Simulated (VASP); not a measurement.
# Ta3Ru (Fm-3m) in VASP: further runs

The runs below take Ta3Ru through single point, with r2SCAN.

Program: VASP 6.6.1. These are calculated values, not measurements. Logs are shortened: lines on timing, memory, paths and dates and some standing lists are left out, and cuts for length are marked.

## Step 1: The cell of the first run

Symmetry: Fm-3m, No. 225, cubic system. The conventional cell has a = 6.298 Å, b = 6.298 Å, c = 6.298 Å, α = 90.00°, β = 90.00°, γ = 90.00°. Within 3.6 Å of Ta (site symmetry -43m) lie 10 Ta at 2.73 to 3.15 Å and 4 Ru at 2.73 Å. Ta (site symmetry m-3m) has 8 Ta at 2.73 Å and 6 Ru at 3.15 Å within 3.6 Å. Within 3.6 Å of Ru (site symmetry m-3m) lie 14 Ta at 2.73 to 3.15 Å.

## Step 2: Single point, r2SCAN (15.61 Å³/atom)

File POSCAR:

```
Ta3Ru
1.0
    0.0000000000      3.1489003845      3.1489003845
    3.1489003845      0.0000000000      3.1489003845
    3.1489003845      3.1489003845      0.0000000000
Ta Ru
3 1
Direct
    0.2500000000      0.2500000000      0.2500000000
    0.7500000000      0.7500000000      0.7500000000
    0.5000000000      0.5000000000      0.5000000000
    0.0000000000      0.0000000000      0.0000000000
```

File INCAR.step1:

```
ALGO = Normal
EDIFF = 1E-4
ENCUT = 520
GGA = PE
ISMEAR = 0
LASPH = True
LCHARG = False
LREAL = False
LWAVE = True
NBANDS = 32
NELM = 60
PREC = Accurate
SIGMA = 0.1
```

File INCAR.step2:

```
ALGO = Normal
EDIFF = 1E-6
ENCUT = 520
ISIF = 2
ISMEAR = 0
ISTART = 1
LASPH = True
LCHARG = False
LMIXTAU = True
LREAL = False
LWAVE = False
METAGGA = R2SCAN
NBANDS = 32
NELM = 60
PREC = Accurate
SIGMA = 0.1
```

File KPOINTS:

```
k-points
0
Gamma
  12 12 12
```

Potentials or basis: VASP PAW PBE potentials, release 64 (Ta_pv, Ru_pv).

Launch:

```console
$ cat potpaw_PBE.64/Ta_pv/POTCAR potpaw_PBE.64/Ru_pv/POTCAR > POTCAR
$ cp INCAR.step1 INCAR
$ mpirun -np 1 vasp_std > vasp.out
$ cp INCAR.step2 INCAR
$ mpirun -np 1 vasp_std > vasp.out
```

OUTCAR:

```text
EDIFF = 1E-6
   ENCUT = 520
   ISIF = 2
   ISMEAR = 0
   ISTART = 1
   LASPH = True
   LREAL = False
   METAGGA = R2SCAN
   NELM = 60
   PREC = Accurate

 ion  position               nearest neighbor table
   1  0.250  0.250  0.250-   3 2.73   4 2.73   4 2.73   4 2.73   4 2.73   3 2.73   3 2.73   3 2.73
                             2 3.15   2 3.15   2 3.15   2 3.15   2 3.15   2 3.15
   2  0.750  0.750  0.750-   3 2.73   4 2.73   3 2.73   3 2.73   3 2.73   4 2.73   4 2.73   4 2.73
                             1 3.15   1 3.15   1 3.15   1 3.15   1 3.15   1 3.15
   3  0.500  0.500  0.500-   1 2.73   2 2.73   1 2.73   1 2.73   1 2.73   2 2.73   2 2.73   2 2.73
                             4 3.15   4 3.15   4 3.15   4 3.15   4 3.15   4 3.15
   4  0.000  0.000  0.000-   1 2.73   2 2.73   2 2.73   2 2.73   2 2.73   1 2.73   1 2.73   1 2.73
                             3 3.15   3 3.15   3 3.15   3 3.15   3 3.15   3 3.15

  LATTYP: Found a face centered cubic cell.
 ALAT       =     6.2978007690

  Lattice vectors:

 A1 = (   0.0000000000,   3.1489003845,   3.1489003845)
 A2 = (   3.1489003845,   0.0000000000,   3.1489003845)
 A3 = (   3.1489003845,   3.1489003845,   0.0000000000)

Analysis of symmetry for initial positions (statically):
=====================================================================
 Subroutine PRICEL returns:
 Original cell was already a primitive cell.

 Routine SETGRP: Setting up the symmetry group for a
 face centered cubic supercell.

 Subroutine GETGRP returns: Found 48 space group operations
 (whereof 48 operations were pure point group operations)
 out of a pool of 48 trial point group operations.

The static configuration has the point symmetry O_h .

Analysis of symmetry for dynamics (positions and initial velocities):
=====================================================================
 Subroutine PRICEL returns:
 Original cell was already a primitive cell.

 Routine SETGRP: Setting up the symmetry group for a
 face centered cubic supercell.

 Subroutine GETGRP returns: Found 48 space group operations
 (whereof 48 operations were pure point group operations)
 out of a pool of 48 trial point group operations.

The dynamic configuration has the point symmetry O_h .

 Subroutine INISYM returns: Found 48 space group operations
 (whereof 48 operations are pure point group operations),
 and found     1 'primitive' translations

[... 91 lines left out ...]
   ICHARG =      0    charge: 1-file 2-atom 10-const
   ISPIN  =      1    spin polarized calculation?
   LNONCOLLINEAR =      F non collinear calculations
   LSORBIT =      F    spin-orbit coupling
   LASPH  =      T    aspherical Exc in radial PAW
   ENCUT  =  520.0 eV  38.22 Ry    6.18 a.u.   8.28  8.28  8.28*2*pi/ulx,y,z
   NELM   =     60;   NELMIN=  2; NELMDL=  0     # of ELM steps
   EDIFF  = 0.1E-05   stopping-criterion for ELM
   LREAL  =      F    real-space projection
[... 7 lines left out ...]
   TEBEG  =    0.0;   TEEND  =   0.0 temperature during run
   PSTRESS=    0.0 pullay stress
   NELECT =      47.0000    total number of electrons
   NUPDOWN=      -1.0000    fix difference up-down
   EMIN   =  10.00;   EMAX   =-10.00  energy-range for DOS
   EFERMI =   0.00;   METHOD = LEGACY
   ISMEAR =     0;   SIGMA  =   0.10  broadening in eV -4-tet -1-fermi 0-gaus
   EFERMI_NEDOS =   21; number of points for ismear=-14 and -15
   IALGO  =     38    algorithm
   IMIX   =      4    mixing-type and parameters
     AMIX     =   0.40;   BMIX     =  1.00
     AMIX_MAG =   1.60;   BMIX_MAG =  1.00
  volume/ion in A,a.u.               =      15.61       105.35
  Fermi-wavevector in a.u.,A,eV,Ry     =   1.489150  2.814086 30.171852  2.217569
  Thomas-Fermi vector in A             =   2.602095
   LORBIT       =      0    0 simple, 1 ext, 2 COOP (PROOUT), +10 PAW based schemes
   METAGGA = R2SCAN    functional components
   LHFCALC =     F    Hartree Fock is set to
   AEXX    =    0.0000 exact exchange contribution
   IVDW    =     0    specifies the selected vdW correction
   LEPSILON=     F    determine dielectric tensor
   LRPA    =     F    only Hartree local field effects (RPA)
 non-spin polarized calculation
 Gauss-broadening in eV      SIGMA  =   0.10
  energy-cutoff  :      520.00
  volume of cell :       62.45
 maximum number of plane-waves:      1701
 NGX is ok and might be reduce to    36
   NGX = 17   NGY = 17   NGZ = 17

 number of electron      47.0000001 magnetization

 Free energy of the ion-electron system (eV)
  ---------------------------------------------------
  ext. energy  EPLUGINS =         0.00000000
  ---------------------------------------------------
  free energy    TOTEN  =      -171.89357399 eV

  energy without entropy =     -171.88635883  energy(sigma->0) =     -171.88996641

 E-fermi :   7.8371     XC(G=0): -14.6046

 val. band max:        7.8253174770   @ k =  -0.0833   0.0833   0.0000
 cond. band min:       7.8691121347   @ k =   0.1667   0.0833   0.0000
 fundamental gap:      0.0437946577
 Fermi energy:         7.8371103287

 k-point     1 :       0.0000    0.0000    0.0000
  band No.  band energies     occupation
      1     -36.4176      2.00000
      2     -36.4176      2.00000
      3     -36.4176      2.00000
      4     -27.4721      2.00000
      5     -27.4721      2.00000
      6     -27.4721      2.00000
[... 829 lines left out ...]
     31      12.4808      0.00000
     32      13.0019      0.00000

 [... further k-points ...]

------------------------ aborting loop because EDIFF is reached ----------------------------------------

  FORCE on cell =-STRESS in cart. coord.  units (eV):
  Direction    XX          YY          ZZ          XY          YZ          ZX
  --------------------------------------------------------------------------------------
  -------------------------------------------------------------------------------------
  Total        6.9501866      6.9501866      6.9501866      0.0000000      0.0000000     -0.0000000
  in kB      178.3200955    178.3200955    178.3200955      0.0000000      0.0000000     -0.0000000
  external PRESSURE =     178.3200955 kB  Pullay stress =       0.0000000 kB

 VOLUME and BASIS-vectors are now :
 -----------------------------------------------------------------------------
  energy-cutoff  :      520.00
  volume of cell :       62.45
      direct lattice vectors                 reciprocal lattice vectors
     0.000000000  3.148900385  3.148900385    -0.158785588  0.158785588  0.158785588
     3.148900385  0.000000000  3.148900385     0.158785588 -0.158785588  0.158785588
     3.148900385  3.148900385  0.000000000     0.158785588  0.158785588 -0.158785588

 POSITION                                       TOTAL-FORCE (eV/Angst)
 -----------------------------------------------------------------------------------
      1.57445      1.57445      1.57445        -0.000000     -0.000000     -0.000000
      4.72335      4.72335      4.72335         0.000000      0.000000      0.000000
      3.14890      3.14890      3.14890         0.000000      0.000000     -0.000000
      0.00000      0.00000      0.00000         0.000000      0.000000     -0.000000
 -----------------------------------------------------------------------------------
    total drift:                                0.000000      0.000000      0.000000

  FREE ENERGIE OF THE ION-ELECTRON SYSTEM (eV)
  ---------------------------------------------------
  free  energy   TOTEN  =      -171.8935739863 eV

  energy  without entropy=     -171.8863588316  energy(sigma->0) =     -171.88996641
```

OSZICAR.step1:

```text
N       E                     dE             d eps       ncg     rms          rms(c)
DAV:   1     0.491361530747E+03    0.49136E+03   -0.25855E+04  4608   0.155E+03
DAV:   2    -0.286721011701E+02   -0.52003E+03   -0.50114E+03  5072   0.480E+02
DAV:   3    -0.470240776656E+02   -0.18352E+02   -0.17625E+02  5672   0.867E+01
DAV:   4    -0.473625411929E+02   -0.33846E+00   -0.33755E+00  5368   0.112E+01
DAV:   5    -0.473706119729E+02   -0.80708E-02   -0.80679E-02  5792   0.151E+00    0.314E+01
DAV:   6    -0.464436700815E+02    0.92694E+00   -0.75316E+00  5136   0.226E+01    0.153E+01
DAV:   7    -0.458249487704E+02    0.61872E+00   -0.56249E+00  5400   0.184E+01    0.119E+01
DAV:   8    -0.452067690691E+02    0.61818E+00   -0.15983E+00  4760   0.976E+00    0.156E+00
DAV:   9    -0.452047061478E+02    0.20629E-02   -0.49821E-02  5880   0.176E+00    0.886E-01
DAV:  10    -0.452032154401E+02    0.14907E-02   -0.52960E-03  5648   0.669E-01    0.166E-01
DAV:  11    -0.452032832149E+02   -0.67775E-04   -0.23202E-04  4280   0.132E-01
   1 F= -.45203283E+02 E0= -.45199746E+02  d E =-.707386E-02
```

Run time: 4 min. Hardware: 1 thread of Intel Xeon 6975P-C (Granite Rapids), shared host; peak memory 0.29 GiB.

Results:

```yaml
Free_energy: -171.8936 eV
Pressure: 17.8 GPa
Band_gap_on_the_k_mesh: zero (an odd number of electrons rules out a gap without spin polarisation)
```

Caveat: the cell stands under pressure; the PAW data sets were made with another functional, which shifts forces and pressure a little; spin-orbit coupling is left out, which moves the levels of the heavy elements.

(Continued in part 2 of 2.)

The gap in the log of VASP goes by the Fermi energy; the results here count the filled bands.